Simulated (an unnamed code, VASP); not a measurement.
**As2S3 (Orpiment): VASP beside the unnamed code**

One calculation is typed for both programs; each brings its own data sets. How far apart do they land? The cell is taken from a series of runs on this material, whose earlier steps may have relaxed, scaled, displaced or heated it; both programs get it as it stands.

Main program and level: unnamed code; plane waves, with VASP 6.6.1 beside it; LDA.

## Step 1: The starting structure

Symmetry: P2_1/c, No. 14, monoclinic system. The conventional cell has a = 3.895 Å, b = 9.127 Å, c = 12.081 Å, α = 90.00°, β = 108.32°, γ = 90.00°. Nearest to As lie 3 S at 2.28 to 2.32 Å. As has 3 S at 2.25 to 2.32 Å nearest. Nearest to S lie 2 As at 2.25 to 2.28 Å. Nearest to S lie 2 As at 2.28 to 2.32 Å. Nearest to S lie 2 As at 2.32 Å. Farther neighbours and most contacts between anions are not listed.

## Step 2: VASP: zone-centre phonons, LDA

Second derivatives magnify differences that forces hide, and they need a tight electronic threshold.

Lines of VASP's logs that name or quote its potential files are left out.

INCAR reads:

```
SYSTEM = As2S3
PREC = Accurate
ENCUT = 500
EDIFF = 1E-08
NELM = 120
ISMEAR = 0
SIGMA = 0.01
LREAL = .FALSE.
ALGO = Normal
GGA = PW92
NBANDS = 76
LORBIT = 11
LWAVE = .FALSE.
LCHARG = .FALSE.
ISIF = 2
IBRION = 8
LASPH = .TRUE.
GGA_COMPAT = .FALSE.
EFERMI = MIDGAP
KPAR = 4
```

POSCAR reads:

```
As2S3
1.0
    3.8950864584      0.0000000000     -0.0047017701
    0.0000000000      9.1269552644      0.0000000000
   -3.7830535437      0.0000000000     11.4738544256
As S
8 12
Direct
    0.3752797853      0.1871547308      0.2604456830
    0.6247202147      0.6871547308      0.2395543170
    0.6247202147      0.8128452692      0.7395543170
    0.3752797853      0.3128452692      0.7604456830
    0.1029235412      0.3261442824      0.4863882272
    0.8970764588      0.8261442824      0.0136117728
    0.8970764588      0.6738557176      0.5136117728
    0.1029235412      0.1738557176      0.9863882272
    0.8949559345      0.1124640531      0.3982532065
    0.1050440655      0.6124640531      0.1017467935
    0.1050440655      0.8875359469      0.6017467935
    0.8949559345      0.3875359469      0.8982532065
    0.3389659865      0.4086147761      0.3438836948
    0.6610340135      0.9086147761      0.1561163052
    0.6610340135      0.5913852239      0.6561163052
    0.3389659865      0.0913852239      0.8438836948
    0.5770568949      0.2970195810      0.1189735367
    0.4229431051      0.7970195810      0.3810264633
    0.4229431051      0.7029804190      0.8810264633
    0.5770568949      0.2029804190      0.6189735367
```

KPOINTS reads:

```
Automatic mesh
0
Gamma
4 2 2
0 0 0
```

PAW data sets: As and S (LDA family, release 64).

Started as:

```console
> mpirun -np 4 vasp_std
```

The log of the run:

```text
[banner, memory and clock lines left out]
running    4 mpi-ranks, on    1 nodes
 distrk:  each k-point on    1 cores,    4 groups
 distr:  one band on    1 cores,    1 groups

 POSCAR found type information on POSCAR AsS
 POSCAR found :  2 types and      20 ions
|                                                                             |
|               ----> ADVICE to this user running VASP <----                  |
|                                                                             |
|     You have a (more or less) 'large supercell' and for larger cells it     |
|     might be more efficient to use real-space projection operators.         |
|     Therefore, try LREAL= Auto in the INCAR file.                           |
|     Mind: For very accurate calculation, you might also keep the            |
|     reciprocal projection scheme (i.e. LREAL=.FALSE.).                      |
|                                                                             |

|                                                                             |
|               ----> ADVICE to this user running VASP <----                  |
|                                                                             |
|     You enforced a specific xc type in the INCAR file but a different       |
|     [... a line on the potential file left out ...]
|     I HOPE YOU KNOW WHAT YOU ARE DOING!                                     |
|                                                                             |

 LDA part: xc-table for (Slater(with rela. corr.)+PW92), standard interpolation
 POSCAR, INCAR and KPOINTS ok, starting setup
 FFT: planning ... GRIDC
 FFT: planning ... GRID_SOFT
 FFT: planning ... GRID
 WAVECAR not read
 entering main loop
       N       E                     dE             d eps       ncg     rms          rms(c)
DAV:   1     0.554852259124E+03    0.55485E+03   -0.46350E+04  1824   0.124E+03
DAV:   2    -0.492748549260E+02   -0.60413E+03   -0.57243E+03  2280   0.214E+02
DAV:   3    -0.102536253044E+03   -0.53261E+02   -0.52114E+02  2152   0.649E+01
DAV:   4    -0.104084751431E+03   -0.15485E+01   -0.15328E+01  2432   0.116E+01
DAV:   5    -0.104123227186E+03   -0.38476E-01   -0.38392E-01  2240   0.189E+00    0.264E+01
DAV:   6    -0.101877670805E+03    0.22456E+01   -0.38555E+00  2104   0.604E+00    0.179E+01
DAV:   7    -0.101742287411E+03    0.13538E+00   -0.19314E+00  2160   0.354E+00    0.236E+00
DAV:   8    -0.101711354727E+03    0.30933E-01   -0.12911E-01  2240   0.115E+00    0.111E+00
DAV:   9    -0.101708824532E+03    0.25302E-02   -0.26760E-02  2184   0.472E-01    0.357E-01
DAV:  10    -0.101708324941E+03    0.49959E-03   -0.28725E-03  2296   0.169E-01    0.152E-01
DAV:  11    -0.101708247565E+03    0.77376E-04   -0.49609E-04  2200   0.730E-02    0.582E-02
DAV:  12    -0.101708244003E+03    0.35618E-05   -0.75968E-05  2256   0.295E-02    0.423E-02
DAV:  13    -0.101708243769E+03    0.23367E-06   -0.10063E-05  2272   0.102E-02    0.185E-02
DAV:  14    -0.101708242513E+03    0.12559E-05   -0.38860E-06  2168   0.632E-03    0.667E-03
DAV:  15    -0.101708242577E+03   -0.63338E-07   -0.76335E-07  2344   0.224E-03    0.313E-03
DAV:  16    -0.101708242577E+03   -0.21828E-10   -0.11516E-07  2184   0.102E-03    0.169E-03
DAV:  17    -0.101708242570E+03    0.67912E-08   -0.41517E-08  1960   0.606E-04
   1 F= -.10170824E+03 E0= -.10170824E+03  d E =0.000000E+00
 Linear response reoptimize wavefunctions to high precision
DAV:   1    -0.101708242570E+03   -0.28649E-09   -0.63907E-09  1304   0.238E-04
DAV:   2    -0.101708242570E+03   -0.21100E-09   -0.75894E-10  1280   0.919E-05
DAV:   3    -0.101708242570E+03    0.19008E-09   -0.18823E-10  1208   0.403E-05
 Linear response DOF=          15
 Linear response progress:
  Degree of freedom:   1/ 15
       N       E                     dE             d eps       ncg     rms          rms(c)
RMM:   1    -0.436850452899E-01   -0.43685E-01    0.17470E-02  4821   0.541E-01
RMM:   2    -0.394262920041E-01    0.42588E-02   -0.34839E-03  2975   0.163E-01    0.164E-01
RMM:   3    -0.390989188461E-01    0.32737E-03   -0.23208E-04  3225   0.388E-02    0.852E-02
RMM:   4    -0.388851536476E-01    0.21377E-03    0.19787E-05  3326   0.218E-02    0.244E-02
RMM:   5    -0.388550623665E-01    0.30091E-04    0.19610E-05  3406   0.672E-03    0.642E-03
RMM:   6    -0.388621928204E-01   -0.71305E-05   -0.22591E-06  3381   0.193E-03    0.184E-03
RMM:   7    -0.388688097645E-01   -0.66169E-05   -0.42371E-06  3389   0.108E-03    0.484E-04
RMM:   8    -0.388691880144E-01   -0.37825E-06   -0.13088E-06  3533   0.311E-04    0.183E-04
RMM:   9    -0.388690803527E-01    0.10766E-06   -0.75955E-07  3808   0.140E-04    0.553E-05
[...]
RMM:  10    -0.115760349612E+00    0.59038E-07   -0.39521E-07  3945   0.177E-04    0.239E-05
RMM:  11    -0.115760344270E+00    0.53415E-08   -0.50751E-07  4041   0.172E-04    0.145E-05
RMM:  12    -0.115760335995E+00    0.82749E-08   -0.48528E-07  4105   0.171E-04    0.263E-06
RMM:  13    -0.115760341004E+00   -0.50086E-08   -0.30860E-07  4209   0.170E-04    0.168E-06
RMM:  14    -0.115760340069E+00    0.93453E-09   -0.44789E-07  4246   0.170E-04    0.580E-07
RMM:  15    -0.115760339451E+00    0.61844E-09   -0.27071E-07  4269   0.170E-04    0.552E-07
[...]
RMM:  18    -0.117416461399E+00   -0.49909E-09   -0.37041E-07  4441   0.134E-04    0.183E-07
RMM:  19    -0.117416461258E+00    0.14117E-09   -0.36257E-07  4487   0.134E-04    0.161E-07
RMM:  20    -0.117416460176E+00    0.10822E-08   -0.32841E-07  4520   0.134E-04    0.157E-07
RMM:  21    -0.117416461660E+00   -0.14841E-08   -0.43412E-07  4569   0.134E-04    0.154E-07
 first order change of Fermi-energy  -0.75578E-01
 force on displaced ion      13 direction 3 :   2.595  -0.666  -6.629
 Linear response progress:
  Degree of freedom:  13/ 15
       N       E                     dE             d eps       ncg     rms          rms(c)
RMM:   1    -0.109525824470E+00   -0.10953E+00   -0.33242E-02  4248   0.966E-01
RMM:   2    -0.102282857686E+00    0.72430E-02   -0.54649E-03  2805   0.195E-01    0.179E-01
RMM:   3    -0.102391297024E+00   -0.10844E-03   -0.20983E-04  3122   0.387E-02    0.881E-02
RMM:   4    -0.102567757162E+00   -0.17646E-03   -0.76415E-05  3260   0.192E-02    0.195E-02
RMM:   5    -0.102590276560E+00   -0.22519E-04   -0.54333E-06  3394   0.505E-03    0.637E-03
RMM:   6    -0.102571653074E+00    0.18623E-04   -0.21857E-07  3340   0.207E-03    0.204E-03
RMM:   7    -0.102575257003E+00   -0.36039E-05    0.76210E-07  3497   0.552E-04    0.574E-04
RMM:   8    -0.102576764349E+00   -0.15073E-05    0.82775E-07  3670   0.254E-04    0.182E-04
RMM:   9    -0.102576855979E+00   -0.91630E-07    0.13904E-06  3882   0.178E-04    0.566E-05
RMM:  10    -0.102576809859E+00    0.46121E-07    0.12347E-06  3940   0.166E-04    0.158E-05
RMM:  11    -0.102576794901E+00    0.14958E-07    0.95353E-07  4044   0.164E-04    0.431E-06
RMM:  12    -0.102576792632E+00    0.22694E-08    0.80197E-07  4154   0.163E-04    0.186E-06
RMM:  13    -0.102576792037E+00    0.59466E-09    0.10874E-06  4215   0.162E-04    0.967E-07
RMM:  14    -0.102576797146E+00   -0.51087E-08    0.79241E-07  4271   0.162E-04    0.563E-07
RMM:  15    -0.102576794682E+00    0.24631E-08    0.99275E-07  4333   0.162E-04    0.455E-07
RMM:  16    -0.102576793981E+00    0.70097E-09    0.92632E-07  4394   0.162E-04    0.350E-07
RMM:  17    -0.102576793617E+00    0.36466E-09    0.10006E-06  4462   0.161E-04    0.255E-07
RMM:  18    -0.102576793559E+00    0.57369E-10    0.91809E-07  4489   0.161E-04    0.193E-07
RMM:  19    -0.102576794000E+00   -0.44062E-09    0.94654E-07  4537   0.161E-04    0.172E-07
RMM:  20    -0.102576796336E+00   -0.23361E-08    0.94524E-07  4580   0.161E-04    0.146E-07
RMM:  21    -0.102576796026E+00    0.31011E-09    0.88980E-07  4610   0.161E-04    0.119E-07
RMM:  22    -0.102576796779E+00   -0.75251E-09    0.97485E-07  4656   0.161E-04    0.113E-07
RMM:  23    -0.102576796822E+00   -0.43026E-10    0.88041E-07  4680   0.161E-04    0.798E-08
 first order change of Fermi-energy  -0.11280E+00
 force on displaced ion      17 direction 1 :  -7.224  -3.461   0.042
 Linear response progress:
  Degree of freedom:  14/ 15
       N       E                     dE             d eps       ncg     rms          rms(c)
RMM:   1    -0.122284768205E+00   -0.12228E+00   -0.32941E-02  4194   0.954E-01
RMM:   2    -0.115862132637E+00    0.64226E-02   -0.50349E-03  2817   0.189E-01    0.154E-01
RMM:   3    -0.115849246752E+00    0.12886E-04   -0.18758E-04  3150   0.380E-02    0.783E-02
RMM:   4    -0.115929075955E+00   -0.79829E-04   -0.50370E-05  3270   0.184E-02    0.218E-02
RMM:   5    -0.115960851774E+00   -0.31776E-04   -0.63206E-07  3391   0.529E-03    0.593E-03
RMM:   6    -0.115961099491E+00   -0.24772E-06   -0.33988E-06  3341   0.195E-03    0.177E-03
RMM:   7    -0.115960636521E+00    0.46297E-06   -0.12835E-06  3509   0.659E-04    0.626E-04
RMM:   8    -0.115961564373E+00   -0.92785E-06   -0.84722E-07  3584   0.308E-04    0.222E-04
RMM:   9    -0.115961653374E+00   -0.89000E-07   -0.50910E-07  3848   0.186E-04    0.635E-05
RMM:  10    -0.115961610483E+00    0.42891E-07   -0.36427E-07  3950   0.166E-04    0.152E-05
RMM:  11    -0.115961605345E+00    0.51382E-08   -0.77861E-07  4046   0.162E-04    0.600E-06
RMM:  12    -0.115961613805E+00   -0.84605E-08   -0.78532E-07  4139   0.160E-04    0.224E-06
RMM:  13    -0.115961615733E+00   -0.19280E-08   -0.82510E-07  4211   0.160E-04    0.111E-06
RMM:  14    -0.115961617120E+00   -0.13872E-08   -0.89650E-07  4243   0.159E-04    0.626E-07
RMM:  15    -0.115961612367E+00    0.47539E-08   -0.91517E-07  4303   0.159E-04    0.347E-07
RMM:  16    -0.115961617161E+00   -0.47944E-08   -0.90117E-07  4349   0.159E-04    0.264E-07
RMM:  17    -0.115961614267E+00    0.28941E-08   -0.90597E-07  4421   0.159E-04    0.202E-07
RMM:  18    -0.115961616365E+00   -0.20977E-08   -0.78021E-07  4466   0.159E-04    0.171E-07
RMM:  19    -0.115961615578E+00    0.78618E-09   -0.98118E-07  4516   0.159E-04    0.152E-07
RMM:  20    -0.115961614767E+00    0.81166E-09   -0.92733E-07  4557   0.159E-04    0.128E-07
RMM:  21    -0.115961614699E+00    0.67960E-10   -0.83287E-07  4587   0.159E-04    0.116E-07
RMM:  22    -0.115961615117E+00   -0.41815E-09   -0.89202E-07  4624   0.159E-04    0.102E-07
RMM:  23    -0.115961614798E+00    0.31902E-09   -0.83160E-07  4649   0.159E-04    0.869E-08
 first order change of Fermi-energy  -0.38606E-01
 force on displaced ion      17 direction 2 :  -3.456  -5.745   0.137
 Linear response progress:
  Degree of freedom:  15/ 15
       N       E                     dE             d eps       ncg     rms          rms(c)
RMM:   1    -0.123164027514E+00   -0.12316E+00   -0.17548E-02  4349   0.991E-01
RMM:   2    -0.116241498799E+00    0.69225E-02   -0.55193E-03  2812   0.202E-01    0.146E-01
RMM:   3    -0.116420595732E+00   -0.17910E-03   -0.46121E-04  3167   0.462E-02    0.668E-02
RMM:   4    -0.116581898458E+00   -0.16130E-03   -0.10053E-04  3320   0.180E-02    0.192E-02
RMM:   5    -0.116568351947E+00    0.13547E-04   -0.96779E-06  3279   0.629E-03    0.371E-03
RMM:   6    -0.116568465716E+00   -0.11377E-06   -0.72604E-07  3424   0.155E-03    0.224E-03
RMM:   7    -0.116565865751E+00    0.26000E-05    0.24297E-07  3415   0.751E-04    0.538E-04
RMM:   8    -0.116567324154E+00   -0.14584E-05   -0.21388E-07  3592   0.287E-04    0.144E-04
RMM:   9    -0.116567946530E+00   -0.62238E-06   -0.20439E-08  3787   0.182E-04    0.395E-05
RMM:  10    -0.116567907762E+00    0.38768E-07    0.44208E-07  3972   0.150E-04    0.169E-05
RMM:  11    -0.116567910246E+00   -0.24831E-08   -0.47468E-08  3959   0.146E-04    0.655E-06
 first order change of Fermi-energy  -0.19815E-02
 force on displaced ion      17 direction 3 :   0.041   0.139  -7.902
 Linear response finished
```

[end of part 1 of 2]

[Lines on the potential files, build, host, timing and source positions are cut from VASP's logs without a mark.]

[Logs are printed without paths, hosts, clocks, repeated set-up lines and the standing remarks that a program may print on its own settings, such as how far it seeks lower states.]

[Hosts, paths, dates, database ids (printed as entryN), source tags and the programs' standing remarks are cut or masked in the printed files.]

[VASP runs that did not converge can be left out without a line of their own.]
